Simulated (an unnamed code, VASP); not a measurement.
# Cross-check of Al37Ga12N48 (start site: Al_i (6-fold void)) between VASP and the unnamed code

Aim: how closely do two programs agree when they are given the same cell, functional and k mesh? The cell is taken from a series of runs on this material, whose earlier steps may have relaxed, scaled, displaced or heated it; both programs get it as it stands.

Calculated with the unnamed code; plane waves, with VASP 6.6.1 beside it; PBEsol.

### 1. The starting structure

The cell holds 97 atoms: 37 Al, 12 Ga and 48 N. Cell: a = 10.087 Å, b = 9.390 Å, c = 10.836 Å, α = 90.0°, β = 90.0°, γ = 90.0°. It derives from Al3GaN4 (Al3GaN4 (Pm)). Nearest the centre at fractional (0.404, 0.167, 0.250): Al37 at 0.06 Å, N53 at 1.92 Å, N61 at 1.92 Å, N52 at 1.95 Å, N74 at 2.24 Å, N82 at 2.24 Å, N75 at 2.31 Å, Al21 at 2.32 Å.

### 2. The unnamed code: single point, PBEsol

The unnamed code runs on its default PAW (the set named soft_2) files.

A single point takes one fixed geometry, so differences don't come from the geometry; what else differs is listed under the comparison.

The input, input.yaml:

```yaml
crystal:
  checkpoint: "../qp3.relax.run"
  host: checkpoint
basis:
  ecutwfc: 420
  xc_grid: 2
hamiltonian:
  xc: pbesol
kpoints:
  mp_grid: { grid: [2, 2, 2], shift: [0.5, 0.5, 0.5] }
scf:
  occupations: { method: fermi_dirac, width: 0.01 }
  max_iter: 60
output:
  forces: true
  eigenvalues: true
  charged_corrections: { defect_position: [0.404496, 0.166667, 0.25014] }
checkpoint:
  read: "../qp3.relax.run"
  write: "../qp3.point_neutral.run"
  compress: false
  write_wavefunctions: false
  write_every: 100000
magnetization:
  spin_polarized: true
  initial_magnetization: 1
  spin_locking: { lock_magnetization: hard }
```

Command:

```bash
dft run input.yaml --threads 4 --pin off --max-ram 14131MiB --backend cpu --events-out ev --progress --plain --runs-dir out
```

Numbers of over 12 decimals in the logs are rounded to 6 here.

The program printed:

```text
checkpoint.read: neither the saved density nor the saved orbitals are used: the state is of another total charge, and does not settle where this run's electrons and spins go. The run starts from its atoms. Which states do: the manual's quickstart, A charge series.
crystal.checkpoint: the structure is that of <dir>, a `relax` run, at its step 6: its result, under pbesol at a charge of 3 e; 97 atoms read, 0 with a starting moment; this deck's charge is 0 e; no density is read with it (checkpoint.read); crystal.structure_sha256 for this input is
Engine: dft, aarch64-unknown-linux-gnu
Pseudopotentials: kind: paw
Pseudopotential: Al, paw, valence charge 3, recommended cutoff 420 eV (normal), Al.paw
Pseudopotential: Ga, paw, valence charge 13, recommended cutoff 420 eV (normal), Ga.paw
Pseudopotential: N, paw, valence charge 5, recommended cutoff 420 eV (normal), N.paw
Functional definition: PBEsol
  exchange = pbesol_x
  correlation = pbesol_c
Crystal: 97 atoms, lattice volume = 1026.364 Å³
Basis set: ecut = 420 eV, 20007 PW (Γ), exchange–correlation on 144×128×150 points (8 copies of the dense FFT grid, shifted against one another)
Bands: 351, of which v1, the nominal top of the filled ones, is band 254 counted from 1 (253 counted from 0)
Symmetry: 1 space group operations
Space group: P1 (ITA 1), of the structure as read, at distance tolerance 1.0e-4 Å
Magnetic group: BNS 1.1 (UNI 1), of the structure as read, at distance tolerance 1.0e-4 Å
k-points: 4 of 8 (time reversal used)
Non-local potential: Al, projectors of the file, l = 0: 2, l = 1: 2, l = 2: 1
Non-local potential: Ga, projectors of the file, l = 0: 2, l = 1: 2, l = 2: 3, l = 3: 1
Non-local potential: N, projectors of the file, l = 0: 2, l = 1: 2, l = 2: 1
PAW form: soft (Blöchl's): semilocal exchange-correlation on the pseudo side does not see the compensation charge
PAW frozen core: Al, regenerated for the run's functional, and the local potential with it (the file was generated under x = pbe(κ = 0.804, μ = 0.219515), c = pbe(β = 0.066725))
PAW frozen core: Ga, regenerated for the run's functional, and the local potential with it (the file was generated under x = pbe(κ = 0.804, μ = 0.219515), c = pbe(β = 0.066725))
PAW frozen core: N, regenerated for the run's functional, and the local potential with it (the file was generated under x = pbe(κ = 0.804, μ = 0.219515), c = pbe(β = 0.066725))
PAW one-centre angular grid: Al, 110 points (default); XC on 64 Gauss nodes
PAW one-centre angular grid: Ga, 590 points (default); XC on 64 Gauss nodes
PAW one-centre angular grid: N, 110 points (default); XC on 64 Gauss nodes
Initial density: superposition of atomic densities (chi_scale 0.1, normalization cell, long waves kept (reshape's long-wave potential 0.15 eV rms))
Starting moments: Σ|m| = 1 μB on 97 of 97 sites
Initial wavefunctions: pseudopotential atomic-orbital guess
Functional: x = pbesol(κ = 0.804, μ = 0.123457), c = pbesol(β = 0.046)
SCF iter   1: F=—  HF=-82655.756988 eV  |F-HF|=—  |Δ(HF+E_count)|=         —  Δρ=6.14e-2 (↑6.09e-2 ↓6.14e-2)  dr2=1.73e2  dr2_m=1.23e-2  M=1.000 μB ∫|m|=1.022 μB  β_m=0.30  ethr=3.10e-3  ⟨swp⟩=6.0  Hψ=10584  notcnv=0  defer=486
preconditioner: auto → Resta (q_TF=auto, 2.426 Å⁻¹)  ε∞=3.8  [insulator: Δε(μ)=0.025 eV  Ē_g=15.718 eV  σ=0.010 eV  W_gap=0.54  n_scr=252 (ndim 8)  ℏωp=26.1 eV  f_vac=0.000  D(μ)=23.57/eV (n_scr^D=146)  ε∞_Penn≈3.8]
spin=Collinear: Resta preconditioning applied to the charge; magnetization (m = ρ↑ − ρ↓) channel mixes plain (no charge-response kernel on spin).
SCF iter   2: F=—  HF=-82616.530466 eV  |F-HF|=—  |Δ(HF+E_count)|=    3.92e1  Δρ=3.22e-2 (↑3.14e-2 ↓3.22e-2)  dr2=4.49e1  dr2_m=1.01e-2  M=1.000 μB ∫|m|=1.014 μB  β_m=0.44  ethr=3.10e-3  ⟨swp⟩=2.0  Hψ=5284  notcnv=0  defer=734
SCF iter   3: F=—  HF=-82603.227355 eV  |F-HF|=—  |Δ(HF+E_count)|=    1.33e1  Δρ=1.25e-2 (↑1.24e-2 ↓1.25e-2)  dr2=3.94e0  dr2_m=1.90e-3  M=1.000 μB ∫|m|=1.042 μB  β_m=0.67  ethr=3.10e-3  ⟨swp⟩=3.8  Hψ=4568  notcnv=0  defer=722
SCF iter   4: F=—  HF=-82602.228214 eV  |F-HF|=—  |Δ(HF+E_count)|=   9.99e-1  Δρ=2.95e-3 (↑2.95e-3 ↓2.39e-3)  dr2=5.48e-1  dr2_m=4.39e-3  M=1.000 μB ∫|m|=1.060 μB  β_m=0.60  ethr=7.77e-4  ⟨swp⟩=4.0  Hψ=5012  notcnv=0  defer=714
SCF iter   5: F=—  HF=-82602.163660 eV  |F-HF|=—  |Δ(HF+E_count)|=   6.46e-2  Δρ=1.00e-3 (↑1.00e-3 ↓9.98e-4)  dr2=2.63e-2  dr2_m=2.75e-4  M=1.000 μB ∫|m|=1.057 μB  β_m=0.77  ethr=1.08e-4  ⟨swp⟩=4.0  Hψ=3272  notcnv=0  defer=714
SCF iter   6: F=—  HF=-82602.172941 eV  |F-HF|=—  |Δ(HF+E_count)|=   9.28e-3  Δρ=4.16e-4 (↑3.94e-4 ↓4.16e-4)  dr2=5.72e-3  dr2_m=6.20e-6  M=1.000 μB ∫|m|=1.061 μB  β_m=0.75  ethr=5.18e-6  ⟨swp⟩=3.5  Hψ=4232  notcnv=0  defer=714
[...]
k-point 2 ↑: bands = [... 250 lower, 7.6666, 7.6864, 11.9174, 12.3200, 12.4736, 12.6398, 12.8375, 12.9019, ... 93 higher]
  k-point 3 ↓: bands = [... 250 lower, 7.6267, 7.6989, 11.9668, 12.4554, 12.5473, 12.6705, 12.8643, 12.9185, ... 93 higher]
```

Elapsed: 6.4 min, on 4 threads of Arm Neoverse V1, shared host; peak memory 6.7 GiB.

### 3. VASP: single point, PBEsol

The same cell, functional, mesh and smearing now go to VASP, with its own data sets.

Lines of VASP's logs that name or quote its potential files are left out.

The input, INCAR:

```
SYSTEM = Al37Ga12N48
PREC = Accurate
ENCUT = 520
EDIFF = 1E-06
NELM = 200
ISMEAR = -1
SIGMA = 0.01
LREAL = Auto
ALGO = Normal
GGA = PS
NBANDS = 328
ISPIN = 2
MAGMOM = 0 0 0 0 0 0 0 0 0 0 0 0 0 0 0 0 0 0 0 0 0 0 0 0 0 0 0 0 0 0 0 0 0 0 0 0 0.03 0.01 0 0.01 0 0 0 0.01 0 0.01 0 0 0 0 -0 0 0 0 0 0 0 0 0 0 0 0 0 -0 0 0 0 0 0 0 0 -0 0 0.01 0 -0 0 0 0 0 0 0.01 0.01 0 0 0 -0 0 0 -0 0.01 0 0 0 -0 0 -0
LORBIT = 11
LWAVE = .FALSE.
LCHARG = .FALSE.
ISIF = 2
ISYM = 0
NUPDOWN = 1
LASPH = .TRUE.
GGA_COMPAT = .FALSE.
KPAR = 4
```

The input, POSCAR:

```
Al37Ga12N48
1.0
   10.0869203595      0.0000000000      0.0002527838
    0.0000000000      9.3901567821      0.0000000000
   -0.0064481587      0.0000000000     10.8360190400
Al Ga N
37 12 48
Direct
    0.2393117767      0.1667263938      0.0717927247
    0.9948742890      0.1667614342      0.4192782582
    0.9964261493      0.9992658877      0.1648777273
    0.2513043478      0.1666967555      0.5832999929
[... 2 atom lines left out ...]
    0.2519307844      0.4993415328      0.0838712685
[... 1 atom line left out ...]
    0.9964209134      0.3342944159      0.1648827878
[... 3 atom lines left out ...]
    0.2518976775      0.8340935985      0.0838511252
[... 5 atom lines left out ...]
    0.7510281093      0.1667590154      0.0829804354
    0.5212952671      0.1667407016      0.4389187026
    0.5200835649      0.9826109663      0.1553532168
[... 1 atom line left out ...]
    0.4995413850      0.1668056275      0.9167258822
    0.5009465387      0.9969752194      0.6708656163
[... 1 atom line left out ...]
    0.4987953382      0.5000003718      0.4176322159
    0.5201217446      0.3509108465      0.1553891592
[... 2 atom lines left out ...]
    0.5009655821      0.3365239306      0.6708581412
[... 1 atom line left out ...]
    0.4987700702      0.8334773549      0.4176319267
    0.5006079702      0.6667527930      0.1659776321
[... 3 atom lines left out ...]
    0.4005205413      0.1667425995      0.2538995492
    0.2357082092      0.9877038196      0.3408656193
[... 1 atom line left out ...]
    0.2356931246      0.3457311344      0.3409172495
[... 3 atom lines left out ...]
    0.7502497731      0.9999331239      0.3329829377
[... 1 atom line left out ...]
    0.7502191371      0.3334478842      0.3329985500
[... 3 atom lines left out ...]
    0.0486394467      0.9999933231      0.3334801508
    0.0560069759      0.1667796955      0.0831653967
    0.3195200469      0.1667723541      0.4118793595
    0.3187822855      0.0102639171      0.1683528068
[... 2 atom lines left out ...]
    0.3126966134      0.1667927833      0.9171018443
    0.3127578176      0.0002960888      0.6611160603
    0.0486262646      0.3335188486      0.3334843929
[... 1 atom line left out ...]
    0.3117643839      0.5023445127      0.4216614603
    0.3188208894      0.3232140596      0.1684370044
[... 2 atom lines left out ...]
    0.3144970248      0.4983807117      0.9216636347
    0.3127728590      0.3331292204      0.6611083591
[... 2 atom lines left out ...]
    0.3117359975      0.8311556268      0.4216336273
    0.3123361361      0.6667419141      0.1642220249
[... 2 atom lines left out ...]
    0.3145040631      0.8351791443      0.9216722825
[... 1 atom line left out ...]
    0.5477199169      0.0087420392      0.3291923790
    0.5560000078      0.1667624771      0.0902169358
    0.8057745175      0.1667514388      0.4221058600
    0.8065890136      0.9990232285      0.1626146151
[... 1 atom line left out ...]
    0.5667794055      0.1667269191      0.5979986797
[... 2 atom lines left out ...]
    0.5477164767      0.3247558509      0.3292207708
    0.5674248340      0.5104558745      0.0776225707
[... 1 atom line left out ...]
    0.8065822498      0.3344978282      0.1626280887
[... 5 atom lines left out ...]
    0.5674338406      0.8230798074      0.0776247023
[... 5 atom lines left out ...]
    0.8122949270      0.6667191482      0.6616921469
```

The input, KPOINTS:

```
Points of the shifted mesh
8
Reciprocal
 0.2500000000  0.2500000000  0.2500000000 1
 0.2500000000  0.2500000000  0.7500000000 1
 0.2500000000  0.7500000000  0.2500000000 1
 0.2500000000  0.7500000000  0.7500000000 1
 0.7500000000  0.2500000000  0.2500000000 1
 0.7500000000  0.2500000000  0.7500000000 1
 0.7500000000  0.7500000000  0.2500000000 1
 0.7500000000  0.7500000000  0.7500000000 1
```

The projector-augmented-wave data sets are Al, Ga_d and N (PBE family, release 64).

Command:

```bash
mpirun -np 8 vasp_std
```

The program printed:

```text
[banner, memory and clock lines left out]
running    8 mpi-ranks, on    1 nodes
[...]
|                                                                             |
|           W    W    AA    RRRRR   N    N  II  N    N   GGGG   !!!           |
|           W    W   A  A   R    R  NN   N  II  NN   N  G    G  !!!           |
|           W    W  A    A  R    R  N N  N  II  N N  N  G       !!!           |
|           W WW W  AAAAAA  RRRRR   N  N N  II  N  N N  G  GGG   !            |
|           WW  WW  A    A  R   R   N   NN  II  N   NN  G    G                |
|           W    W  A    A  R    R  N    N  II  N    N   GGGG   !!!           |
|                                                                             |
|     For optimal performance we recommend to set                             |
|       NCORE = 2 up to number-of-cores-per-socket                            |
|     NCORE specifies how many cores store one orbital (NPAR=cpu/NCORE).      |
|     This setting can greatly improve the performance of VASP for DFT.       |
[...]
|                                                                             |
|     You enforced a specific xc type in the INCAR file but a different       |
|     [... a line on the potential file left out ...]
|     I HOPE YOU KNOW WHAT YOU ARE DOING!                                     |
|                                                                             |

 LDA part: xc-table for (Slater+PW92), standard interpolation
 POSCAR, INCAR and KPOINTS ok, starting setup
[...]
entering main loop
       N       E                     dE             d eps       ncg     rms          rms(c)
DAV:   1     0.716769417969E+04    0.71677E+04   -0.18348E+05 10496   0.195E+03
DAV:   2     0.132295739709E+04   -0.58447E+04   -0.54429E+04 10720   0.572E+02
DAV:   3    -0.581683349626E+03   -0.19046E+04   -0.17594E+04 14856   0.243E+02
DAV:   4    -0.806143561248E+03   -0.22446E+03   -0.22054E+03 14832   0.896E+01
[...]
DAV:  16    -0.714231789922E+03   -0.19836E-05   -0.34398E-05 16680   0.385E-02    0.143E-02
DAV:  17    -0.714231792637E+03   -0.27154E-05   -0.36599E-05 12280   0.254E-02    0.740E-03
DAV:  18    -0.714231792787E+03   -0.15004E-06   -0.51243E-06  9000   0.152E-02
   1 F= -.71423179E+03 E0= -.71423173E+03  d E =-.121338E-03  mag=     1.0000
```

Hardware: 8 MPI ranks of Intel Xeon Platinum 8259CL at 2.50GHz (Skylake/Cascade Lake), shared host.

From OUTCAR (step 3):

```text
  FREE ENERGIE OF THE ION-ELECTRON SYSTEM (eV)
  ---------------------------------------------------
  free  energy   TOTEN  =      -714.2317927871 eV

  energy  without entropy=     -714.2316714489  energy(sigma->0) =     -714.23173212

 magnetization (x)
# of ion       s       p       d       tot
------------------------------------------
    1        0.000   0.003   0.000   0.003
    2        0.000   0.001   0.000   0.001
    3        0.001   0.002   0.000   0.002
    4        0.001   0.001   0.000   0.003
    5        0.001   0.002   0.000   0.003
    6        0.000   0.001   0.000   0.002
    7        0.002   0.002   0.000   0.004
    8        0.001   0.003   0.000   0.003
    9        0.001   0.002   0.000   0.002
   10        0.000   0.000   0.000   0.001
   11        0.000   0.001   0.000   0.002
   12        0.000   0.001   0.000   0.002
   13        0.002   0.002   0.000   0.004
[...]
--------------------------------------------------
tot          0.204   0.093   0.010   0.307
```

The run ends at a pressure of 4.12 GPa, with forces up to 0.76 eV/Å.

### 4. Differences

Known differences besides the potentials themselves: VASP starts from the moments at which the unnamed code ended; the cutoff is 420 eV in the unnamed code and 520 eV in VASP (PREC = Accurate, projectors in real space); the unnamed code makes its cores anew for this functional, VASP keeps those of its PBE data sets; site moments are counted in spheres of each program's own size. Total energies have different zeros and are not compared.

Compared:

```csv
quantity,unnamed code,VASP,difference
"total moment, fixed by the input (μB)",1.00,1.00,0.00
moment on Al37 (μB),0.03,0.06,-0.03
```

Forces on 8 of the 97 atoms, those with the largest forces and the largest differences (eV/Å; atoms numbered as in POSCAR):

```csv
atom,"unnamed code x, y, z","VASP x, y, z"
Al4,"0.243, 0.005, -0.439","0.246, 0.006, -0.450"
Al20,"-0.288, 0.000, -0.185","-0.301, 0.002, -0.206"
Al37,"-0.629, -0.001, 0.103","-0.631, 0.005, 0.101"
N52,"0.072, -0.006, 0.638","0.071, -0.006, 0.664"
N53,"0.003, -0.272, -0.441","0.001, -0.286, -0.458"
N61,"-0.003, 0.273, -0.450","-0.005, 0.288, -0.468"
N75,"0.527, 0.001, -0.531","0.536, 0.001, -0.542"
N79,"0.324, 0.002, 0.421","0.333, 0.002, 0.445"
```

The forces differ by 7.3 meV/Å r.m.s., which is 4.5 % of the r.m.s. force of 0.164 eV/Å (both taken over all components).

### 5. What came out

```
r.m.s. force difference (single point, PBEsol) : 7.3 meV/Å
```

What this shows: The r.m.s. force difference is 7.3 meV/Å (single point, PBEsol), within the 12 meV/Å picked in this series as the mark of a large difference. How closely two codes agree says nothing of how well the functional describes the real material.

[Lines on the potential files, build, host, timing and source positions are cut from VASP's logs without a mark.]

[Logs are printed without paths, hosts, clocks, repeated set-up lines and the standing remarks that a program may print on its own settings, such as how far it seeks lower states.]

[Hosts, paths, dates, database ids (printed as entryN), source tags and the programs' standing remarks are cut or masked in the printed files.]

[VASP runs that did not converge can be left out without a line of their own.]
